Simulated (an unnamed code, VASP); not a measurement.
# LiBr in two plane-wave programs

Aim: how closely do two programs agree when they are given the same cell, functional and k mesh?

Main program and level: unnamed code; plane waves, with VASP 6.6.1 beside it; band structure at PBE0.

## 1. Starting point

It takes space group Fm-3m (No. 225, cubic). Conventional cell: a = 5.501 Å, b = 5.501 Å, c = 5.501 Å, α = 90.00°, β = 90.00°, γ = 90.00°. Nearest to Br lie 6 Li at 2.75 Å. Nearest to Li lie 6 Br at 2.75 Å. Farther neighbours and most contacts between anions are not listed.

Structure file:

```xyz
2
Lattice="0.0000 2.7506 2.7506 2.7506 0.0000 2.7506 2.7506 2.7506 0.0000" Properties=species:S:1:pos:R:3 pbc="T T T"
Br    2.7506    2.7506    2.7506
Li    0.0000    0.0000    0.0000
```

## 2. VASP: band structure, PBE0

Levels along a path test the potential and the projectors away from the mesh points.

Lines of VASP's logs that name or quote its potential files are left out.

File INCAR:

```
SYSTEM = LiBr
PREC = Accurate
ENCUT = 580
EDIFF = 1E-06
NELM = 100
ISMEAR = 0
SIGMA = 0.03
LREAL = .FALSE.
ALGO = Normal
LHFCALC = .TRUE.
AEXX = 0.25
GGA = PE
LASPH = .TRUE.
NBANDS = 11
PRECFOCK = Fast
HFRCUT = -1
LORBIT = 11
LWAVE = .FALSE.
LCHARG = .FALSE.
KPAR = 4
```

File POSCAR:

```
LiBr
1.0
    0.0000000000      2.7506500000      2.7506500000
    2.7506500000      0.0000000000      2.7506500000
    2.7506500000      2.7506500000      0.0000000000
Br Li
1 1
Direct
    0.5000000000      0.5000000000      0.5000000000
    0.0000000000      0.0000000000      0.0000000000
```

File KPOINTS:

```
Automatic mesh
0
Gamma
5 5 5
0 0 0
```

File KPOINTS_OPT:

```
Line mode
10
Line-mode
Reciprocal
  0.00000000   0.00000000   0.00000000 GAMMA
  0.50000000   0.00000000   0.50000000 X

  0.50000000   0.00000000   0.50000000 X
  0.50000000   0.25000000   0.75000000 W

  0.50000000   0.25000000   0.75000000 W
  0.37500000   0.37500000   0.75000000 K

  0.37500000   0.37500000   0.75000000 K
  0.00000000   0.00000000   0.00000000 GAMMA

  0.00000000   0.00000000   0.00000000 GAMMA
  0.50000000   0.50000000   0.50000000 L

  0.50000000   0.50000000   0.50000000 L
  0.62500000   0.25000000   0.62500000 U

  0.62500000   0.25000000   0.62500000 U
  0.50000000   0.25000000   0.75000000 W

  0.50000000   0.25000000   0.75000000 W
  0.50000000   0.50000000   0.50000000 L

  0.50000000   0.50000000   0.50000000 L
  0.37500000   0.37500000   0.75000000 K

  0.62500000   0.25000000   0.62500000 U
  0.50000000   0.00000000   0.50000000 X
```

PAW data sets: Br and Li_sv (PBE family, release 64).

Run with:

```sh
mpirun -np 4 vasp_std
```

Numbers of over 12 decimals in the logs are rounded to 6 here.

Output:

```text
[banner, memory and clock lines left out]
running    4 mpi-ranks, on    1 nodes
 distrk:  each k-point on    1 cores,    4 groups
 distr:  one band on    1 cores,    1 groups

 POSCAR found type information on POSCAR BrLi
 POSCAR found :  2 types and       2 ions
 LDA part: xc-table for (Slater+PW92), standard interpolation
 found WAVECAR, reading the header
 POSCAR, INCAR and KPOINTS ok, starting setup
 FFT: planning ... GRIDC
 FFT: planning ... GRID_SOFT
 FFT: planning ... GRID
 HFRCUT set to (new)   10.749439
 reading WAVECAR
 the WAVECAR file was read successfully
 initial charge from wavefunction
 entering main loop
       N       E                     dE             d eps       ncg     rms          rms(c)
DAV:   1    -0.810898017646E+01   -0.81090E+01   -0.67261E-01   303   0.572E+00    0.108E+00
DAV:   2    -0.811578123599E+01   -0.68011E-02   -0.16876E-02   241   0.103E+00    0.734E-01
DAV:   3    -0.811383562049E+01    0.19456E-02   -0.95977E-04   251   0.262E-01    0.447E-01
DAV:   4    -0.811319899860E+01    0.63662E-03   -0.49809E-04   361   0.140E-01    0.268E-01
DAV:   5    -0.811304008366E+01    0.15891E-03   -0.14823E-04   353   0.790E-02    0.160E-01
DAV:   6    -0.811299833177E+01    0.41752E-04   -0.36508E-05   367   0.420E-02    0.948E-02
DAV:   7    -0.811298723877E+01    0.11093E-04   -0.10257E-05   318   0.247E-02    0.556E-02
DAV:   8    -0.811298463523E+01    0.26035E-05   -0.34204E-06   313   0.155E-02    0.323E-02
DAV:   9    -0.811298423608E+01    0.39915E-06   -0.11416E-06   218   0.954E-03
   1 F= -.81129842E+01 E0= -.81129842E+01  d E =-.608158E-28
 Start KPOINTS_OPT (optional k-point list driver)
k-point batch [1-10\100]
       N       E                     dE             ncg
DAV:   1    -0.800734500586E+03   -0.25160E+04      220
DAV:   2    -0.133608568880E+04   -0.53535E+03      256
DAV:   3    -0.138059681262E+04   -0.44511E+02      329
DAV:   4    -0.138140148655E+04   -0.80467E+00      308
DAV:   5    -0.138141308181E+04   -0.11595E-01      315
DAV:   6    -0.138141317815E+04   -0.96341E-04      285
DAV:   7    -0.138141317920E+04   -0.10451E-05      306
DAV:   8    -0.138141317921E+04   -0.72916E-08      226
[...]
k-point batch [91-100\100]
       N       E                     dE             ncg
DAV:   1    -0.930656979815E+03   -0.52008E+04      220
DAV:   2    -0.139274521544E+04   -0.46209E+03      259
DAV:   3    -0.142781964135E+04   -0.35074E+02      315
DAV:   5    -0.142860686178E+04   -0.68547E-02      316
DAV:   6    -0.142860690645E+04   -0.44670E-04      297
DAV:   7    -0.142860690670E+04   -0.24525E-06      317
```

Hardware: 4 MPI ranks of Intel Xeon 6975P-C (Granite Rapids), shared host.

OUTCAR, selected parts (step 2):

```text
ion  position               nearest neighbor table
   1  0.500  0.500  0.500-
   2  0.000  0.000  0.000-

  LATTYP: Found a face centered cubic cell.
 ALAT       =     5.5013000000

 Subroutine GETGRP returns: Found 48 space group operations
 (whereof 48 operations were pure point group operations)

The static configuration has the point symmetry O_h .

 Found     10 irreducible k-points:

   k-points           NKPTS =     10   k-points in BZ     NKDIM =    125   number of bands    NBANDS=     11

   dimension x,y,z NGX =    32 NGY =   32 NGZ =   32
   dimension x,y,z NGXF=    64 NGYF=   64 NGZF=   64

   ENCUT  =  580.0 eV  42.63 Ry    6.53 a.u.   7.64  7.64  7.64*2*pi/ulx,y,z

   NELECT =      10.0000    total number of electrons

 k-points in reciprocal lattice and weights: Automatic mesh
   0.00000000  0.00000000  0.00000000       0.008
   0.20000000  0.00000000  0.00000000       0.064
   0.40000000  0.00000000  0.00000000       0.064
   0.20000000  0.20000000  0.00000000       0.048
   0.40000000  0.20000000  0.00000000       0.192
  -0.40000000  0.20000000  0.00000000       0.192
  -0.20000000  0.20000000  0.00000000       0.096
   0.40000000  0.40000000  0.00000000       0.048
  -0.40000000  0.40000000  0.00000000       0.096
  -0.40000000  0.40000000  0.20000000       0.192

  exchange ACFDT corr.  =         0.00000000  see jH, gK, PRB 81, 115126

 average (electrostatic) potential at core
       1 -59.4394       2 -57.2100

 E-fermi :  -0.6836

 k-point     1 :       0.0000    0.0000    0.0000
  band No.  band energies     occupation
      1     -48.2467      2.00000
      2     -15.5368      2.00000
      3      -0.9104      2.00000
      4      -0.9104      2.00000
      5      -0.9104      2.00000
      6       5.9399      0.00000
      7      11.6451      0.00000
      8      11.6451      0.00000
      9      11.6451      0.00000
     10      13.5866      0.00000
    ...

 k-point     2 :       0.2000    0.0000    0.0000
  band No.  band energies     occupation
      1     -48.2462      2.00000
      2     -15.3687      2.00000
      3      -2.2364      2.00000
      4      -1.0162      2.00000
      5      -1.0162      2.00000
      6       6.9044      0.00000
      7      10.6797      0.00000
      8      10.8348      0.00000
      9      10.8348      0.00000
     10      13.0666      0.00000
    ...

 k-point     3 :       0.4000    0.0000    0.0000
  band No.  band energies     occupation
      1     -48.2455      2.00000
      2     -15.0624      2.00000
      3      -3.8291      2.00000
      4      -1.1748      2.00000
      5      -1.1748      2.00000
      6       6.7159      0.00000
      7       9.4210      0.00000
      8       9.4210      0.00000
      9      12.5783      0.00000
     10      14.8515      0.00000
    ...

  energy-cutoff  :      580.00
  volume of cell :       41.62
      direct lattice vectors                 reciprocal lattice vectors
     0.000000000  2.750650000  2.750650000    -0.181775217  0.181775217  0.181775217
     2.750650000  0.000000000  2.750650000     0.181775217 -0.181775217  0.181775217
     2.750650000  2.750650000  0.000000000     0.181775217  0.181775217 -0.181775217

 POSITION                                       TOTAL-FORCE (eV/Angst)
 -----------------------------------------------------------------------------------
      2.75065      2.75065      2.75065         0.000000      0.000000      0.000000
      0.00000      0.00000      0.00000        -0.000000     -0.000000     -0.000000
 -----------------------------------------------------------------------------------
    total drift:                               -0.000000      0.000000      0.000000

  FREE ENERGIE OF THE ION-ELECTRON SYSTEM (eV)
  ---------------------------------------------------
  free  energy   TOTEN  =        -8.1129842361 eV

  energy  without entropy=       -8.1129842361  energy(sigma->0) =       -8.11298424

 total charge
# of ion       s       p       d       tot
------------------------------------------
    1        1.594   3.347   0.004   4.945
    2        2.003   0.032   0.000   2.035
--------------------------------------------------
tot          3.597   3.379   0.004   6.980

[... 3 further parts left out ...]
```

The k-mesh is coarse for unscreened exact exchange, which converges slowly with it.

## 3. The unnamed code: band structure, PBE0

The unnamed code runs on its default PAW (the set named soft_2) files.

The same cell, functional, mesh and smearing now go to the unnamed code, which takes its cutoff from its data sets.

File input.yaml:

```yaml
crystal:
  lattice:
    - [0.0, 2.75065, 2.75065]
    - [2.75065, 0.0, 2.75065]
    - [2.75065, 2.75065, 0.0]
  atoms:
    - { symbol: Br, position: [0.5, 0.5, 0.5] }
    - { symbol: Li, position: [0.0, 0.0, 0.0] }
hamiltonian:
  xc: pbe0
  pseudopotentials: { kind: paw }
kpoints:
  mp_grid: { grid: [5, 5, 5] }
  band_path:
    path:
      - [0.0, 0.0, 0.0]
      - [0.5, 0.0, 0.5]
      - [0.5, 0.22222, 0.72222]
      - [0.40278, 0.34722, 0.75]
      - [0.125, 0.125, 0.25]
      - [0.08333, 0.08333, 0.16667]
      - [0.27778, 0.27778, 0.27778]
      - [0.55556, 0.38889, 0.55556]
      - [0.58333, 0.25, 0.66667]
      - [0.5, 0.30556, 0.69444]
      - [0.48611, 0.48611, 0.52778]
      - [0.625, 0.25, 0.625]
      - [0.5, 0.0, 0.5]
    npoints: 1
scf:
  occupations: { method: gaussian, width: 0.03 }
  n_extra_bands: 7
output:
  forces: true
  stress: true
  eigenvalues: true
```

Run with:

```sh
dft run input.yaml --threads 4 --pin off --max-ram 9216MiB --backend cpu --events-out ev --progress --plain --runs-dir out
```

Output:

```text
Warning: output.stress: scf.convergence.dr2_threshold = 1e-7 eV (the SCF's general default) is looser than the 2e-10 eV advised for a printed stress (1e-10 eV for each atom of the cell: 2). What an SCF threshold leaves in a stress goes as its square root, and in the free energy as the threshold itself, and one threshold admits the most on a small cell: [figures from the program's tests cut] Set scf.convergence.dr2_threshold to 2e-10 eV or tighter. The threshold is an SCF's pass mark: one that does not reach it within its budget of iterations ends unconverged, or closes short of it on a stop that the run arms, and scf.convergence.dr2_threshold's page says what that costs each kind of run
Warning: output.stress: scf.exx.energy_threshold = 1e-6 eV is looser than the 2e-8 eV advised for a stress under a hybrid functional (1e-8 eV for each atom of the cell: 2). Every SCF of the exchange loop can meet its threshold on dr2 while the loop round them stops early: no threshold on dr2 bounds what that leaves in the stress. Set scf.exx.energy_threshold to 2e-8 eV or tighter. The threshold is the loop's pass mark: a loop that does not reach it within its budget of cycles ends unconverged, and scf.exx.energy_threshold's page has the law
scf.n_extra_bands = 7 over 5 filled bands (N_el = 10.0): the run solves 12 bands
Engine: dft, aarch64-unknown-linux-gnu
Pseudopotentials: kind: paw
Pseudopotential: Br, paw, valence charge 7, recommended cutoff 420 eV (normal), Br.paw
Pseudopotential: Li, paw, valence charge 3, recommended cutoff 420 eV (normal), Li.paw
Functional definition: PBE0
  parameter a = 0.25
  parameter kappa = 0.804
  parameter beta = 0.066725
  exchange = (1 - a)*pbe_x(kappa = kappa, mu = beta*pi^2/3) + a*exact_x
  correlation = pbe_c(beta = beta)
Crystal: 2 atoms, lattice volume = 41.623 Å³
Basis set: ecut = 420 eV, 869 PW (Γ), exchange–correlation on 54×54×54 points (8 copies of the dense FFT grid, shifted against one another)
Bands: 12, of which v1, the nominal top of the filled ones, is band 5 counted from 1 (4 counted from 0)
Symmetry: 48 space group operations
Space group: Fm-3m (ITA 225), of the structure as read, at distance tolerance 3.5e-5 Å
k-points: 10 of 125
Non-local potential: Br, projectors of the file, l = 0: 2, l = 1: 2, l = 2: 2
Non-local potential: Li, projectors of the file, l = 0: 3, l = 1: 2, l = 2: 1
PAW form: soft (Blöchl's): semilocal exchange-correlation on the pseudo side does not see the compensation charge
PAW frozen core: Br, regenerated for the run's functional, and the local potential with it (the file was generated under x = pbe(κ = 0.804, μ = 0.219515), c = pbe(β = 0.066725))
PAW one-centre angular grid: Br, 110 points (default); XC on 64 Gauss nodes
PAW one-centre angular grid: Li, 110 points (default); XC on 64 Gauss nodes
Initial density: superposition of atomic densities (neutral atoms: chi_scale 0, normalization atom), corrected by the library's trained network
Initial wavefunctions: pseudopotential atomic-orbital guess
Functional: x = pbe(κ = 0.804, μ = 0.219515), c = pbe(β = 0.066725), warm-up for x = 0.75 pbe(κ = 0.804, μ = 0.219515) + 0.25 exact, c = pbe(β = 0.066725)
SCF iter   1: F=—  HF=-2990.953142 eV  |F-HF|=—  |Δ(HF+E_count)|=         —  Δρ=1.62e-3  dr2=1.63e-3  ethr=1.77e-3  ⟨swp⟩=2.0  Hψ=843  notcnv=0
preconditioner: auto → none  [insulator: Δε(μ)=4.914 eV  Ē_g=15.297 eV  σ=0.030 eV  W_gap=1.00  n_scr=8 (ndim 8)  ℏωp=16.3 eV  f_vac=0.000  D(μ)=0.00/eV (n_scr^D=0)]
iter 2 solved again at ethr=6.42e-8 eV; its pass at ethr=1.63e-5 eV (dr2=6.42e-6 eV) is discarded
SCF iter   2: F=-2990.952455 eV  HF=-2990.952466 eV  |F-HF|=1.12e-5  |Δ(HF+E_count)|=   6.76e-4  Δρ=1.44e-4  dr2=4.87e-6  ethr=6.42e-8  ⟨swp⟩=3.7  Hψ=473  notcnv=0
eigensolver tolerance schedule: the retry pair's looser diagonalisation over-reported the residual by 0.32 of it (diagonalisation noise at 0.32 of the residual, at the tolerance the schedule requests for it); recorded, not acted on — ethr = c·dr2/N_el stays at c = 1.0e-1
SCF 1 stopped early in 2 iterations: F = -2990.952455 eV  dr2 = 4.87e-6
  greatest PAW one-centre occupation: 1.000 electrons in one spin orbital (limit 2), on the Li atom at site 1 (counted from 0), in its partial waves of l = 0
Initial density: handed on by an earlier stage of this run
Initial wavefunctions: those handed on with the density
Functional: x = 0.75 pbe(κ = 0.804, μ = 0.219515) + 0.25 exact, c = pbe(β = 0.066725)
Frozen-core exchange: fock
SCF iter   1: F=—  HF=-2992.991782 eV  |F-HF|=—  |Δ(HF+E_count)|=         —  Δρ=3.06e-3  dr2=2.32e-3  ethr=4.87e-7  ⟨swp⟩=7.6  Hψ=634  notcnv=0
preconditioner: auto → none  [insulator: Δε(μ)=6.821 eV  Ē_g=17.853 eV  σ=0.030 eV  W_gap=1.00  n_scr=8 (ndim 8)  ℏωp=16.3 eV  f_vac=0.000  D(μ)=0.00/eV (n_scr^D=0)]
SCF iter   2: F=—  HF=-2992.990933 eV  |F-HF|=—  |Δ(HF+E_count)|=   8.48e-4  Δρ=1.44e-3  dr2=6.53e-4  ethr=4.87e-7  ⟨swp⟩=3.1  Hψ=221  notcnv=0
SCF iter   3: F=—  HF=-2992.990709 eV  |F-HF|=—  |Δ(HF+E_count)|=   2.24e-4  Δρ=6.73e-5  dr2=2.43e-4  ethr=4.87e-7  ⟨swp⟩=3.0  Hψ=225  notcnv=0
SCF iter   4: F=—  HF=-2992.992507 eV  |F-HF|=—  |Δ(HF+E_count)|=   1.80e-3  Δρ=2.48e-4  dr2=4.32e-5  ethr=2.19e-8  ⟨swp⟩=4.0  Hψ=344  notcnv=0
SCF iter   5: F=—  HF=-2992.992497 eV  |F-HF|=—  |Δ(HF+E_count)|=   1.05e-5  Δρ=4.76e-5  dr2=3.93e-6  ethr=2.19e-8  ⟨swp⟩=3.0  Hψ=221  notcnv=0
SCF iter   6: F=-2992.992520 eV  HF=-2992.992521 eV  |F-HF|=1.15e-6  |Δ(HF+E_count)|=   2.43e-5  Δρ=3.42e-5  dr2=9.54e-7  ethr=3.39e-9  ⟨swp⟩=4.0  Hψ=305  notcnv=0
SCF 2 stopped early in 6 iterations: F = -2992.992520 eV  dr2 = 9.54e-7
  greatest PAW one-centre occupation: 0.999 electrons in one spin orbital (limit 2), on the Li atom at site 1 (counted from 0), in its partial waves of l = 0
hybrid outer 1: dexx = +2.366e-3 eV, tail = 1.16e-5 eV
Frozen-core exchange: fock
SCF iter   1: F=—  HF=-2992.992818 eV  |F-HF|=—  |Δ(HF+E_count)|=         —  Δρ=4.12e-5  dr2=2.36e-7  ethr=5.80e-7  ⟨swp⟩=3.2  Hψ=285  notcnv=0
preconditioner: auto → none  [insulator: Δε(μ)=6.849 eV  Ē_g=17.849 eV  σ=0.030 eV  W_gap=1.00  n_scr=8 (ndim 8)  ℏωp=16.3 eV  f_vac=0.000  D(μ)=0.00/eV (n_scr^D=0)]
SCF iter   2: F=—  HF=-2992.992818 eV  |F-HF|=—  |Δ(HF+E_count)|=   7.88e-9  Δρ=9.84e-6  dr2=1.67e-8  ethr=2.32e-9  ⟨swp⟩=3.2  Hψ=203  notcnv=0
SCF iter   3: F=-2992.992818 eV  HF=-2992.992818 eV  |F-HF|=2.30e-10  |Δ(HF+E_count)|=   2.09e-9  Δρ=1.74e-6  dr2=6.20e-9  ethr=1.21e-10  ⟨swp⟩=3.1  Hψ=245  notcnv=0
SCF 3 converged in 3 iterations: F = -2992.992818 eV  dr2 = 6.20e-9
  Residual-converged pass: ⟨swp⟩=3.0  Hψ=192  notcnv=0  max |occ|·‖R‖ = 2.4e-6 eV (tolerance 2.4e-6 eV)  dr2=6.20e-9  dr2_onsite=1.00e-10  max |Δocc| = 0.0e0
hybrid outer 2: dexx = +1.767e-7 eV, tail = 1.79e-8 eV, Δε = 1.43e-3 eV (about 5.28e-5 eV left of the loop's levels)
NSCF: frozen V_eff on 13 k-points
hybrid SCF converged: 2 outer / 9 inner (+2 warm-up), last move |dexx| = 1.77e-7 eV, tail = 1.79e-8 eV
Stability not checked: this state was not tested for a lower state beside it, because the functional holds exact exchange (a hybrid, or Hartree-Fock), whose exchange loop this test does not read (fock_operator; see scf.lower_state_search)
Free energy (F): -2992.992818 eV
Frozen-core exchange: fock
Harris-Foulkes:  -2992.992818 eV  (|F-HF|=2.30e-10)
Internal energy: -2992.992818 eV  (E = F + TS)
E sigma→0 (E₀):  -2992.992818 eV
Fermi energy:    4.262103 eV
--- Per-component energies (eV) ---
  E_band       = -123.056584
  E_kinetic    = 155.333486
  E_local      = -311.472689  (includes V_loc(G=0)·N_el)
  E_nonlocal   = 36.761993
  E_hartree    = 80.052085
  E_xc         = -211.196226
  E_vxc        = -91.543702  (∫ρ·V_xc dr)
  E_exx        = -28.836211  (= α·E_x^exact, valence–valence)
  E_paw        = -2305.365099  (= ΣΔE_a)
  E_vpaw       = -14.567168  (= ΣTr[D̂ρ^β])
  E_aug_tail   = 0.000004  (compensation charges beyond the density's cutoff)
  E_ewald      = -407.925104
  E_core_change = -0.345057  (= ΣΔE_core)
  E_smearing   = -0.000000  (= −TS)
  E_closure    = -0.000000  (closes the sum)
  Σ components = -2992.992818   (vs F -2992.992818, Δ=0.00e0)
--- Forces (eV/Å), atoms counted from 1 ---
  atom   1  Br     0.00000000    -0.00000000     0.00000000
  atom   2  Li     0.00000000    -0.00000000     0.00000000
  max |Σ_I F_I| component: 1.60e-30 eV/Å
--- Stress (GPa, compression-positive) ---
       -0.437282      -0.000000      -0.000000
        0.000000      -0.437282       0.000000
       -0.000000       0.000000      -0.437282
  P = ⅓ Tr σ = -0.4373 GPa (-4.373 kbar)
--- Band table (eV; the first three rows and the last of 10) ---
  k-point 0: bands = [... 1 lower, -13.7851, 0.8374, 0.8374, 0.8374, 7.6867, 13.3939, 13.3939, 13.3939, ... 3 higher]
  k-point 1: bands = [... 1 lower, -13.6130, -0.4959, 0.7299, 0.7299, 8.6516, 12.4203, 12.5812, 12.5812, ... 3 higher]
  k-point 2: bands = [... 1 lower, -13.3072, -2.0890, 0.5720, 0.5720, 8.4614, 11.1643, 11.1643, 14.3061, ... 3 higher]
  k-point 9: bands = [... 1 lower, -13.0946, -1.7430, -1.0742, -0.1602, 10.5272, 11.2073, 11.6386, 13.5537, ... 3 higher]
```

Run time: 15 s. Hardware: 4 threads of Arm Neoverse V2, shared host; peak memory 0.65 GiB.

Reading the cycles: dr2 is the Hartree energy of the density residual (eV), the measure of convergence; HF is the Harris–Foulkes estimate of the energy, which meets the free energy F at convergence.

## 4. Comparison

Known differences besides the PAW data sets themselves: exact exchange at q = 0 is treated differently, which shows on coarse meshes; VASP keeps PBE cores, the unnamed code makes them for the functional; the cutoff is 420 eV in the unnamed code and 580 eV in VASP; VASP takes a coarser grid for exact exchange (PRECFOCK = Fast). Total energies have different zeros and are not compared.

The two programs side by side:

| quantity | unnamed code | VASP | difference |
| --- | --- | --- | --- |
| gap over the path points (eV) | 6.844 | 6.843 | 0.000 |

Levels at points of the path, from each program's valence-band top (eV; 3 filled, then empty):

| k (reciprocal lattice) | unnamed code | VASP |
| --- | --- | --- |
| 0.000 0.000 0.000 | -0.01 -0.01 -0.01 6.84 12.55 12.55 | -0.01 -0.01 -0.01 6.84 12.55 12.55 |
| 0.500 0.000 0.500 | -3.15 -1.25 -1.25 8.16 8.96 13.88 | -3.15 -1.24 -1.24 8.19 8.97 13.88 |
| 0.500 0.222 0.722 | -2.49 -2.17 -1.25 9.81 10.93 11.06 | -2.49 -2.17 -1.24 9.83 10.93 11.06 |
| 0.403 0.347 0.750 | -2.70 -2.03 -0.98 8.69 10.74 12.24 | -2.69 -2.02 -0.98 8.70 10.75 12.24 |
| 0.125 0.125 0.250 | -1.22 -0.46 -0.01 8.06 11.19 11.69 | -1.22 -0.45 -0.01 8.05 11.20 11.69 |
| 0.083 0.083 0.167 | -0.65 -0.21 0.00 7.51 11.64 12.33 | -0.65 -0.20 0.00 7.50 11.65 12.33 |
| 0.278 0.278 0.278 | -2.08 -0.18 -0.18 7.89 11.04 11.04 | -2.08 -0.18 -0.18 7.89 11.04 11.04 |
| 0.556 0.389 0.556 | -2.98 -1.10 -0.50 8.46 10.09 10.79 | -2.97 -1.10 -0.50 8.46 10.10 10.79 |
| 0.583 0.250 0.667 | -2.67 -2.04 -1.03 8.83 10.76 12.02 | -2.67 -2.03 -1.02 8.85 10.78 12.02 |
| 0.500 0.306 0.694 | -2.50 -2.15 -1.07 9.94 10.10 11.82 | -2.49 -2.14 -1.07 9.96 10.09 11.82 |

Among the levels compared (up to four filled and three empty ones at each point), filled levels agree within 8 meV and empty ones within 26 meV.

## 5. Outcome

| Quantity | Value |
| --- | --- |
| difference in gap over the path points (band structure, PBE0) | 3.0e-4 eV |

The difference in gap over the path points is 3.0e-4 eV (band structure, PBE0), within the 0.08 eV picked in this series as the mark of a large difference. How closely two codes agree says nothing of how well the functional describes the real material.

[Lines on the potential files, build, host, timing and source positions are cut from VASP's logs without a mark.]

[Logs are printed without paths, hosts, clocks, repeated set-up lines and the standing remarks that a program may print on its own settings, such as how far it seeks lower states.]

[Hosts, paths, dates, database ids (printed as entryN), source tags and the programs' standing remarks are cut or masked in the printed files.]
